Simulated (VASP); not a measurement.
# Sn2Pt (Fm-3m) in VASP: further runs

Sn2Pt is run at these levels: PBEsol; tasks: single point.

Program: VASP 6.6.1. These are calculated values, not measurements. Logs are shortened: lines on timing, memory, paths and dates and some standing lists are left out, and cuts for length are marked.

## (1) The cell of the first run

It takes space group Fm-3m (No. 225, cubic). The conventional cell has a = 6.425 Å, b = 6.425 Å, c = 6.425 Å, α = 90.00°, β = 90.00°, γ = 90.00°. Sn (site symmetry -43m) has 4 Pt at 2.78 Å and 6 Sn at 3.21 Å within 3.7 Å. Pt (site symmetry m-3m) has 8 Sn at 2.78 Å within 3.7 Å.

## (2) Single point, PBEsol

Contents of INCAR:

```
SYSTEM = Sn2Pt
  PREC = Accurate
  ENCUT = 520
  EDIFF = 1E-6
  ISMEAR = 0
  SIGMA = 0.05
  LREAL = .False.
  LASPH = .True.
  NELM = 80
  ALGO = Fast
  ISIF = 2
  LWAVE = .False.
  LCHARG = .False.
  GGA = PS
  NBANDS = 26
```

Contents of KPOINTS:

```
regular mesh
0
Gamma
  10 10 10
  0 0 0
```

Contents of POSCAR:

```
Sn2Pt
1.0
    0.0000000000      3.2124999369      3.2124999369
    3.2124999369      0.0000000000      3.2124999369
    3.2124999369      3.2124999369      0.0000000000
Sn Pt
2 1
Direct
    0.2500000000      0.2500000000      0.2500000000
    0.7500000000      0.7500000000      0.7500000000
    0.0000000000      0.0000000000      0.0000000000
```

Potentials or basis: VASP PAW PBE potentials, release 64 (Sn_d, Pt).

Started as:

```bash
cat potpaw_PBE.64/Sn_d/POTCAR potpaw_PBE.64/Pt/POTCAR > POTCAR
mpirun -np 1 vasp_std > vasp.out
```

OUTCAR:

```text
SYSTEM = Sn2Pt
   PREC = Accurate
   ENCUT = 520
   EDIFF = 1E-6
   ISMEAR = 0
   LREAL = .False.
   LASPH = .True.
   NELM = 80
   ISIF = 2
   GGA = PS

 ion  position               nearest neighbor table
   1  0.250  0.250  0.250-   3 2.78   3 2.78   3 2.78   3 2.78   2 3.21   2 3.21   2 3.21   2 3.21
                             2 3.21   2 3.21
   2  0.750  0.750  0.750-   3 2.78   3 2.78   3 2.78   3 2.78   1 3.21   1 3.21   1 3.21   1 3.21
                             1 3.21   1 3.21
   3  0.000  0.000  0.000-   2 2.78   2 2.78   2 2.78   1 2.78   2 2.78   1 2.78   1 2.78   1 2.78

  LATTYP: Found a face centered cubic cell.
 ALAT       =     6.4249998738

  Lattice vectors:

 A1 = (   0.0000000000,   3.2124999369,   3.2124999369)
 A2 = (   3.2124999369,   0.0000000000,   3.2124999369)
 A3 = (   3.2124999369,   3.2124999369,   0.0000000000)

Analysis of symmetry for initial positions (statically):
=====================================================================
 Subroutine PRICEL returns:
 Original cell was already a primitive cell.

 Routine SETGRP: Setting up the symmetry group for a
 face centered cubic supercell.

 Subroutine GETGRP returns: Found 48 space group operations
[... 9 lines left out ...]

 Routine SETGRP: Setting up the symmetry group for a
 face centered cubic supercell.

 Subroutine GETGRP returns: Found 48 space group operations
[... 11 lines left out ...]
                                     Primitive cell

  volume of cell :      66.3070

  direct lattice vectors                    reciprocal lattice vectors
     0.000000000  3.212499937  3.212499937    -0.155642026  0.155642026  0.155642026
     3.212499937  0.000000000  3.212499937     0.155642026 -0.155642026  0.155642026
     3.212499937  3.212499937  0.000000000     0.155642026  0.155642026 -0.155642026

  length of vectors
     4.543160980  4.543160980  4.543160980     0.269579898  0.269579898  0.269579898

  position of ions in fractional coordinates (direct lattice)
     0.250000000  0.250000000  0.250000000
     0.750000000  0.750000000  0.750000000
     0.000000000  0.000000000  0.000000000

  ion indices of the primitive-cell ions
   primitive index   ion index
                 1           1
                 2           2
                 3           3

----------------------------------------------------------------------------------------

 KPOINTS: regular mesh

Automatic generation of k-mesh.
 Grid dimensions read from file:
 generate k-points for:   10   10   10

 Generating k-lattice:

  Cartesian coordinates                     Fractional coordinates (reciprocal lattice)
    -0.015564203  0.015564203  0.015564203     0.100000000  0.000000000  0.000000000
     0.015564203 -0.015564203  0.015564203     0.000000000  0.100000000  0.000000000
     0.015564203  0.015564203 -0.015564203     0.000000000  0.000000000  0.100000000

  Length of vectors
     0.026957990  0.026957990  0.026957990

  Shift w.r.t. Gamma in fractional coordinates (k-lattice)
     0.000000000  0.000000000  0.000000000

 Subroutine IBZKPT returns following result:
 ===========================================

 Found     47 irreducible k-points:

 Following reciprocal coordinates:
            Coordinates               Weight
  0.000000  0.000000  0.000000      1.000000
  0.100000  0.000000  0.000000      8.000000
  0.200000  0.000000  0.000000      8.000000
  0.300000  0.000000  0.000000      8.000000
  0.400000  0.000000  0.000000      8.000000
  0.500000  0.000000  0.000000      4.000000
[... 16 lines left out ...]
  0.300000  0.300000  0.000000      6.000000
  0.400000  0.300000  0.000000     24.000000
 [... further k-points ...]
   k-points           NKPTS =     47   k-points in BZ     NKDIM =     47   number of bands    NBANDS=     26
   number of dos      NEDOS =    301   number of ions     NIONS =      3
   total plane-waves  NPLWV =  46656
   dimension x,y,z NGX =    36 NGY =   36 NGZ =   36
   dimension x,y,z NGXF=    72 NGYF=   72 NGZF=   72
   ions per type =               2   1
   NGX,Y,Z   is equivalent  to a cutoff of  13.17, 13.17, 13.17 a.u.
   NGXF,Y,Z  is equivalent  to a cutoff of  26.35, 26.35, 26.35 a.u.
 SYSTEM =  Sn2Pt
   PREC   = accura    normal or accurate (medium, high low for compatibility)
   ISTART =      0    job   : 0-new  1-cont  2-samecut
   ICHARG =      2    charge: 1-file 2-atom 10-const
   ISPIN  =      1    spin polarized calculation?
   LNONCOLLINEAR =      F non collinear calculations
   LSORBIT =      F    spin-orbit coupling
   LASPH  =      T    aspherical Exc in radial PAW
   ENCUT  =  520.0 eV  38.22 Ry    6.18 a.u.   8.45  8.45  8.45*2*pi/ulx,y,z
   NELM   =     80;   NELMIN=  2; NELMDL= -5     # of ELM steps
   EDIFF  = 0.1E-05   stopping-criterion for ELM
   LREAL  =      F    real-space projection
   EDIFFG = 0.1E-04   stopping-criterion for IOM
   NSW    =      0    number of steps for IOM
   IBRION =     -1    ionic relax: 0-MD 1-quasi-New 2-CG
   NFREE  =      0    steps in history (QN), initial steepest desc. (CG)
   ISIF   =      2    stress and relaxation
   ISYM   =      2    0-nonsym 1-usesym 2-fastsym
   POTIM  = 0.5000    time-step for ionic-motion
   TEBEG  =    0.0;   TEEND  =   0.0 temperature during run
   PSTRESS=    0.0 pullay stress
   NELECT =      38.0000    total number of electrons
   NUPDOWN=      -1.0000    fix difference up-down
   EMIN   =  10.00;   EMAX   =-10.00  energy-range for DOS
   EFERMI =   0.00;   METHOD = LEGACY
   ISMEAR =     0;   SIGMA  =   0.05  broadening in eV -4-tet -1-fermi 0-gaus
   EFERMI_NEDOS =   21; number of points for ismear=-14 and -15
   IALGO  =     68    algorithm
   IMIX   =      4    mixing-type and parameters
     AMIX     =   0.40;   BMIX     =  1.00
     AMIX_MAG =   1.60;   BMIX_MAG =  1.00
  volume/ion in A,a.u.               =      22.10       149.15
  Fermi-wavevector in a.u.,A,eV,Ry     =   1.359825  2.569696 25.158846  1.849123
  Thomas-Fermi vector in A             =   2.486539
   LORBIT       =      0    0 simple, 1 ext, 2 COOP (PROOUT), +10 PAW based schemes
   GGA     = PS    functional components
   LHFCALC =     F    Hartree Fock is set to
   AEXX    =    0.0000 exact exchange contribution
   IVDW    =     0    specifies the selected vdW correction
   LEPSILON=     F    determine dielectric tensor
   LRPA    =     F    only Hartree local field effects (RPA)
 non-spin polarized calculation
 RMM-DIIS sequential band-by-band and
 Gauss-broadening in eV      SIGMA  =   0.05
  energy-cutoff  :      520.00
  volume of cell :       66.31
 maximum number of plane-waves:      1816
 NGX is ok and might be reduce to    36
   NGX = 17   NGY = 17   NGZ = 17

 number of electron      38.0000013 magnetization

 Free energy of the ion-electron system (eV)
  ---------------------------------------------------
  ext. energy  EPLUGINS =         0.00000000
  ---------------------------------------------------
  free energy    TOTEN  =       -16.87889396 eV

  energy without entropy =      -16.87756491  energy(sigma->0) =      -16.87822944

 E-fermi :   9.4976     XC(G=0): -11.2648

 val. band max:        9.4106948506   @ k =  -0.4000   0.5000   0.1000
 cond. band min:       9.5125759526   @ k =   0.4000   0.2000   0.0000
 fundamental gap:      0.1018811020
 Fermi energy:         9.4976428597

 k-point     1 :       0.0000    0.0000    0.0000
  band No.  band energies     occupation
      1     -12.3798      2.00000
      2     -12.3798      2.00000
      3     -12.2769      2.00000
      4     -12.2769      2.00000
      5     -12.2769      2.00000
      6     -12.1300      2.00000
[... 18 lines left out ...]
     25      13.4332      0.00000
     26      13.7613      0.00000

 k-point     2 :       0.1000    0.0000    0.0000
  band No.  band energies     occupation
      1     -12.3709      2.00000
      2     -12.3709      2.00000
      3     -12.2755      2.00000
      4     -12.2732      2.00000
      5     -12.2732      2.00000
      6     -12.1333      2.00000
[... 18 lines left out ...]
     25      13.7373      0.00000
     26      13.7373      0.00000

 k-point     3 :       0.2000    0.0000    0.0000
  band No.  band energies     occupation
      1     -12.3452      2.00000
      2     -12.3452      2.00000
      3     -12.2699      2.00000
      4     -12.2622      2.00000
      5     -12.2622      2.00000
      6     -12.1430      2.00000
[... 18 lines left out ...]
     25      14.6032      0.00000
     26      14.6032      0.00000

 k-point     4 :       0.3000    0.0000    0.0000
  band No.  band energies     occupation
      1     -12.3052      2.00000
      2     -12.3052      2.00000
      3     -12.2575      2.00000
      4     -12.2453      2.00000
      5     -12.2453      2.00000
      6     -12.1584      2.00000
[... 18 lines left out ...]
     25      15.7057      0.00000
     26      15.7057      0.00000

 k-point     5 :       0.4000    0.0000    0.0000
  band No.  band energies     occupation
      1     -12.2548      2.00000
      2     -12.2548      2.00000
      3     -12.2377      2.00000
      4     -12.2243      2.00000
      5     -12.2243      2.00000
      6     -12.1782      2.00000
[... 18 lines left out ...]
     25      16.8314      0.00000
     26      16.8314      0.00000

 k-point     6 :       0.5000    0.0000    0.0000
  band No.  band energies     occupation
      1     -12.2205      2.00000
      2     -12.2048      2.00000
      3     -12.2048      2.00000
      4     -12.2031      2.00000
      5     -12.2031      2.00000
      6     -12.1995      2.00000
[... 427 lines left out ...]
 k-point    21 :      -0.3000    0.2000    0.0000
  band No.  band energies     occupation
      1     -12.3093      2.00000
      2     -12.2522      2.00000
      3     -12.2348      2.00000
      4     -12.2073      2.00000
      5     -12.2030      2.00000
      6     -12.1993      2.00000
[... 18 lines left out ...]
     25      15.9091      0.00000
     26      17.4801      0.00000

 k-point    22 :      -0.2000    0.2000    0.0000
  band No.  band energies     occupation
      1     -12.3339      2.00000
      2     -12.2650      2.00000
      3     -12.2588      2.00000
      4     -12.2492      2.00000
      5     -12.2237      2.00000
      6     -12.1808      2.00000
[... 18 lines left out ...]
     25      14.9677      0.00000
     26      18.1442      0.00000

 k-point    23 :       0.3000    0.3000    0.0000
  band No.  band energies     occupation
      1     -12.3676      2.00000
      2     -12.2975      2.00000
      3     -12.2333      2.00000
      4     -12.2271      2.00000
      5     -12.2271      2.00000
      6     -12.1746      2.00000
[... 18 lines left out ...]
     25      17.7095      0.00000
     26      17.9035      0.00000

 k-point    24 :       0.4000    0.3000    0.0000
  band No.  band energies     occupation
      1     -12.3570      2.00000
      2     -12.2969      2.00000
      3     -12.2146      2.00000
      4     -12.2144      2.00000
      5     -12.2113      2.00000
      6     -12.1983      2.00000
[... 18 lines left out ...]
     25      18.2082      0.00000
     26      18.8014      0.00000

 [... further k-points ...]
[... 5 lines left out ...]
  --------------------------------------------------------------------------------------
  -------------------------------------------------------------------------------------
  Total        0.6904238      0.6904238      0.6904238     -0.0000000      0.0000000      0.0000000
  in kB       16.6827234     16.6827234     16.6827234     -0.0000000      0.0000000      0.0000000
  external PRESSURE =      16.6827234 kB  Pullay stress =       0.0000000 kB

 VOLUME and BASIS-vectors are now :
 -----------------------------------------------------------------------------
  energy-cutoff  :      520.00
  volume of cell :       66.31
      direct lattice vectors                 reciprocal lattice vectors
     0.000000000  3.212499937  3.212499937    -0.155642026  0.155642026  0.155642026
     3.212499937  0.000000000  3.212499937     0.155642026 -0.155642026  0.155642026
     3.212499937  3.212499937  0.000000000     0.155642026  0.155642026 -0.155642026

 POSITION                                       TOTAL-FORCE (eV/Angst)
 -----------------------------------------------------------------------------------
      1.60625      1.60625      1.60625         0.000000      0.000000      0.000000
      4.81875      4.81875      4.81875        -0.000000      0.000000     -0.000000
      0.00000      0.00000      0.00000        -0.000000     -0.000000     -0.000000
 -----------------------------------------------------------------------------------
    total drift:                                0.000000      0.000000      0.000000

  FREE ENERGIE OF THE ION-ELECTRON SYSTEM (eV)
  ---------------------------------------------------
  free  energy   TOTEN  =       -16.8788939602 eV

  energy  without entropy=      -16.8775649145  energy(sigma->0) =      -16.87822944
```

Wall time 1.9 min (1 thread of AMD EPYC 7R13 (Zen 3), shared host); peak memory 0.22 GiB.

What came out:

```yaml
Free_energy: -16.8789 eV
Pressure: 1.7 GPa
Band_gap_on_the_k_mesh: zero (bands 19 and 20 overlap by 3.38 eV)
```

Levels at points of the mesh, in eV from the Fermi level:
```csv
k point,band 16,band 17,band 18,band 19,band 20,band 21,band 22,band 23
"(0.00, 0.00, 0.00)",-3.68,-2.95,2.37,2.37,2.37,2.68,2.68,2.68
"(0.50, 0.00, 0.00)",-3.64,-3.64,-0.72,-0.72,0.67,0.94,2.74,2.74
"(0.50, 0.50, 0.00)",-3.58,-3.56,-3.46,-3.46,-0.59,2.02,7.09,7.09
```

Caveat: the PAW data sets were made with another functional, which shifts forces and pressure a little; spin-orbit coupling is left out, which moves the levels of the heavy elements.

(Part 1 of 2 ends here.)
